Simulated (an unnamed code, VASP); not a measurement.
# Cross-check of AlRu between VASP and the unnamed code, part 2 of 2

Wanted: the spread between two codes on one cell, functional and k mesh. The cell is taken from a series of runs on this material, whose earlier steps may have relaxed, scaled, displaced or heated it; both programs get it as it stands.

VASP 6.6.1 and the unnamed code.

So far: The structure; VASP: zone-centre phonons, LDA.

### 3. The unnamed code: zone-centre phonons, LDA

Level of this step: the unnamed code beside VASP: Kohn-Sham DFT, plane waves, LDA (unnamed code).

The unnamed code runs on its PAW soft_1 files.

The same cell, functional (in two slightly different forms), mesh and smearing now go to the unnamed code, which takes its cutoff from its data sets.

input.yaml reads:

```yaml
crystal:
  lattice:
    - [3.0422475127, 0.0, 0.0]
    - [0.0, 3.0422475127, 0.0]
    - [0.0, 0.0, 2.876155131]
  atoms:
    - { symbol: Al, position: [0.0, 0.0, 0.0] }
    - { symbol: Ru, position: [0.5, 0.5, 0.5] }
kpoints:
  mp_grid: { grid: [16, 16, 16] }
hamiltonian:
  xc: lda
  pseudopotentials: { kind: paw, paw: { folder: soft_1 }, xc_functional: pbe }
scf:
  occupations: { method: methfessel_paxton, width: 0.2 }
output:
  eigenvalues: true
phonons:
  method: dfpt
```

Command:

```bash
$ dft run input.yaml --threads 4 --pin off --max-ram 10240MiB --backend cpu --events-out ev --progress --plain --runs-dir out
```

Numbers of over 12 decimals in the logs are rounded to 6 here.

Output:

```text
zone centre: on kpoints.mp_grid the ground state, and the responses unless they are solved on pairs of k-points, stand on 729 of the mesh's 4096 k-points, reduced under 8 symmetry operations, with k and −k counted as one. Each operation leaves every solved displacement unchanged or reverses it
Engine: dft, aarch64-unknown-linux-gnu
Pseudopotentials: kind: paw
Pseudopotential: Al, paw, valence charge 3, recommended cutoff 420 eV (normal), soft_1/Al.paw
Pseudopotential: Ru, paw, valence charge 16, recommended cutoff 420 eV (normal), soft_1/Ru.paw
Functional definition: SPW92
  exchange = slater_x
  correlation = pw_c
Crystal: 2 atoms, lattice volume = 26.620 Å³
Basis set: ecut = 420 eV, 489 PW (Γ), exchange–correlation on 48×48×40 points (8 copies of the dense FFT grid, shifted against one another)
Bands: 14, of which v1, the nominal top of the filled ones, is band 10 counted from 1 (9 counted from 0)
Symmetry: 16 space group operations
k-points: 729 of 4096 (irreducible under 8 space group operations)
Non-local potential: Al, projectors of the file, l = 0: 2, l = 1: 2, l = 2: 1
Non-local potential: Ru, projectors of the file, l = 0: 3, l = 1: 2, l = 2: 2, l = 3: 1
PAW form: soft (Blöchl's): semilocal exchange-correlation on the pseudo side does not see the compensation charge
PAW frozen core: Al, regenerated for the run's functional, and the local potential with it (the file was generated under x = pbe(κ = 0.804, μ = 0.219515), c = pbe(β = 0.066725))
PAW frozen core: Ru, regenerated for the run's functional, and the local potential with it (the file was generated under x = pbe(κ = 0.804, μ = 0.219515), c = pbe(β = 0.066725))
PAW one-centre angular grid: Al, 110 points (default); XC on 64 Gauss nodes
PAW one-centre angular grid: Ru, 590 points (default); XC on 64 Gauss nodes
Initial density: superposition of atomic densities (chi_scale 0.1, normalization cell, long waves kept (reshape's long-wave potential 0.00 eV rms))
Initial wavefunctions: pseudopotential atomic-orbital guess
Functional: x = slater, c = lda
SCF iter   1: F=—  HF=-6273.500151 eV  |F-HF|=—  |Δ(HF+E_count)|=         —  Δρ=1.16e-1  dr2=4.25e0  ethr=3.10e-3  ⟨swp⟩=4.7  Hψ=48691  notcnv=0
preconditioner: auto → none  [metal: Δε(μ)=0.003 eV  Ē_g=8.776 eV  σ=0.200 eV  W_gap=0.01  n_scr=6 (ndim 8)  ℏωp=23.9 eV  f_vac=0.000  D(μ)=1.45/eV (n_scr^D=18)  sad-step TF]
SCF iter   2: F=—  HF=-6272.812344 eV  |F-HF|=—  |Δ(HF+E_count)|=   6.88e-1  S|Δr|=    0.00e0  Δρ=6.83e-2  dr2=1.55e0  ethr=3.10e-3  ⟨swp⟩=2.9  Hψ=23217  notcnv=0  defer=56
SCF iter   3: F=—  HF=-6272.449464 eV  |F-HF|=—  |Δ(HF+E_count)|=   3.63e-1  S|Δr|=    0.00e0  Δρ=4.09e-3  dr2=4.80e-3  ethr=3.10e-3  ⟨swp⟩=2.1  Hψ=16824  notcnv=0  defer=56
SCF iter   4: F=—  HF=-6272.448729 eV  |F-HF|=—  |Δ(HF+E_count)|=   7.36e-4  S|Δr|=    0.00e0  Δρ=5.41e-4  dr2=1.82e-5  ethr=2.53e-5  ⟨swp⟩=1.2  Hψ=16186  notcnv=0  defer=56
SCF iter   5: F=—  HF=-6272.448739 eV  |F-HF|=—  |Δ(HF+E_count)|=   1.04e-5  S|Δr|=    0.00e0  Δρ=1.15e-4  dr2=1.69e-6  ethr=9.58e-8  ⟨swp⟩=2.3  Hψ=16537  notcnv=0  defer=56
SCF iter   6: F=—  HF=-6272.448739 eV  |F-HF|=—  |Δ(HF+E_count)|=   2.44e-7  S|Δr|=    0.00e0  Δρ=2.17e-5  dr2=7.25e-8  ethr=8.91e-9  ⟨swp⟩=2.0  Hψ=16213  notcnv=0  defer=56
SCF iter   7: F=—  HF=-6272.448739 eV  |F-HF|=—  |Δ(HF+E_count)|=   2.49e-8  S|Δr|=    0.00e0  Δρ=4.71e-6  dr2=5.21e-9  ethr=3.81e-10  ⟨swp⟩=2.6  Hψ=18156  notcnv=0  defer=56
SCF iter   8: F=—  HF=-6272.448739 eV  |F-HF|=—  |Δ(HF+E_count)|=   1.71e-9  S|Δr|=    0.00e0  Δρ=4.15e-7  dr2=2.37e-11  ethr=2.74e-11  ⟨swp⟩=2.8  Hψ=16911  notcnv=0  defer=56
SCF iter   9: F=-6272.448739 eV  HF=-6272.448739 eV  |F-HF|=1.82e-12  |Δ(HF+E_count)|=  6.37e-12  S|Δr|=    0.00e0  Δρ=3.96e-8  dr2=2.11e-13  ethr=1.00e-12  ⟨swp⟩=5.5  Hψ=39246  notcnv=0
SCF 1 converged in 9 iterations: F = -6272.448739 eV  dr2 = 2.11e-13
  greatest PAW one-centre occupation: 1.000 electrons in one spin orbital (limit 2), on the Ru atom at site 1 (counted from 0), in its partial waves of l = 0
DFPT response loops at Γ: preconditioner auto → Kerker (q_TF=auto, 2.579 Å⁻¹) (partly filled bands, converged f_vac=0.000); β = 1.00, the filter's whole step (`scf.mixing.beta` (0.50) is not read by the response loops under this deck's `scf.mixing.preconditioner`; to damp them name `kerker` or `kerker_dos`, under which they read `scf.mixing.beta`, and type it under 1.00, their step now; both keys bind the ground state too); Broyden in place of MSR1
SCF converged after 9 iterations
Stability not checked: this state was not tested for a lower state beside it, because cold or Methfessel-Paxton smearing, or corrected tetrahedra, fill the levels in a way that the test cannot read (fill_not_monotonic; see scf.lower_state_search)
Free energy (F): -6272.448739 eV
Harris-Foulkes:  -6272.448739 eV  (|F-HF|=1.82e-12)
Internal energy: -6272.447631 eV  (E = F + TS)
E sigma→0 (E₀):  -6272.448462 eV
Entropy (-TS):   -0.001108 eV (-0.554 meV/atom)
Fermi energy:    15.866437 eV
--- Per-component energies (eV) ---
  E_band       = -124.526238
  E_kinetic    = 488.463348
  E_local      = -1814.580692  (includes V_loc(G=0)·N_el)
  E_nonlocal   = 431.652384
  E_hartree    = 656.018084
  E_xc         = -208.351107
  E_vxc        = -246.470216  (∫ρ·V_xc dr)
  E_paw        = -3828.902171  (= ΣΔE_a)
  E_vpaw       = -295.627811  (= ΣTr[D̂ρ^β])
  E_aug_tail   = 0.000588  (compensation charges beyond the density's cutoff)
  E_ewald      = -1997.375466
  E_core_change = 0.627401  (= ΣΔE_core)
  E_smearing   = -0.001108  (= −TS)
  E_closure    = 0.000000  (closes the sum)
  Σ components = -6272.448739   (vs F -6272.448739, Δ=0.00e0)
--- Band table (eV; the first three rows and the last of 729) ---
  k-point 0: bands = [... 6 lower, 12.2045, 15.7881, 16.1668, 16.1668, 21.3195, 21.3195, 23.0724, 26.5925]
  k-point 1: bands = [... 6 lower, 12.2513, 15.8009, 16.0405, 16.0405, 21.4936, 21.4936, 22.5733, 26.7946]
  k-point 2: bands = [... 6 lower, 12.3737, 15.7153, 15.7153, 15.8374, 21.5292, 21.9636, 21.9636, 26.3390]
  k-point 728: bands = [... 6 lower, 11.2664, 17.2589, 17.6535, 18.3693, 19.8554, 19.8554, 20.2052, 23.9246]
--- Phonons (Γ-DFPT): 4 representative perturbations + reference, on 729 of 4096 k-points (Σ response iterations 12) ---
  k mesh reduced under 8 symmetry operations, with k and −k counted as one. Each operation leaves every solved displacement unchanged or reverses it
  ASR residual: 3.272e-5 → 0.000e0 eV/Å²; symmetrization residual: 1.852e-6 eV/Å²
  ASR residual per site (eV/Å²): 1.10e-5 3.27e-5
  Γ frequencies (cm⁻¹): 0.00 0.00 0.00 295.53 306.57 306.57
  non-analytic LO–TO correction: not included (Born effective charges unavailable; polar crystals: no LO–TO splitting at Γ)
```

Run time: 21 s. Hardware: 4 threads of Arm Neoverse V2, shared host; peak memory 0.95 GiB.

In the SCF lines HF is the Harris–Foulkes energy and dr2 the Hartree energy of the density residual, in eV; the loop may stop once dr2 is under the threshold and the program's other checks hold. Hψ counts applications of the Hamiltonian.

### 4. Comparison

Known differences besides the potentials themselves: the data sets hold 19 valence electrons in the unnamed code (on its PAW soft_1 files) and 17 in VASP; the cutoff is 420 eV in the unnamed code and 500 eV in VASP; VASP's log shows a relativistic correction to its local exchange, the unnamed code's none. Total energies have different zeros and are not compared.

Compared:

```csv
quantity,unnamed code,VASP,difference
optical mode 1 (cm⁻¹),295.5,297.5,-0.68 %
optical mode 2 to 3 (cm⁻¹),306.6,308.9,-0.75 %
```

Modes are paired by rising frequency, not by their patterns, so a pair may set unlike modes beside each other; they are those without the splitting of longitudinal modes.

### 5. What came out

| Property | Result |
| --- | --- |
| r.m.s. difference of the optical zone-centre modes, each program's sorted by frequency (zone-centre phonons, LDA) | 2.2 cm⁻¹ |
| difference in optical mode 2 to 3 (zone-centre phonons, LDA) | -0.8 % |

**Reading.** The r.m.s. difference of the optical zone-centre modes, each program's sorted by frequency is 2.2 cm⁻¹ (zone-centre phonons, LDA). The data sets hold unlike numbers of valence electrons (19 in the unnamed code and 17 in VASP), so part of the differences may come from the potentials. Among the rows given in per cent, the largest difference of the zone-centre phonons, LDA pair is in optical mode 2 to 3, -0.8 %. Such differences can come from data sets, numerical settings and the points named under the comparisons, not from the functional's error against experiment.

[Lines on the potential files, build, host, timing and source positions are cut from VASP's logs without a mark.]

[Logs are printed without paths, hosts, clocks, repeated set-up lines and the standing remarks that a program may print on its own settings, such as how far it seeks lower states.]

[Hosts, paths, dates, database ids (printed as entryN), source tags and the programs' standing remarks are cut or masked in the printed files.]

[VASP runs that did not converge can be left out without a line of their own.]
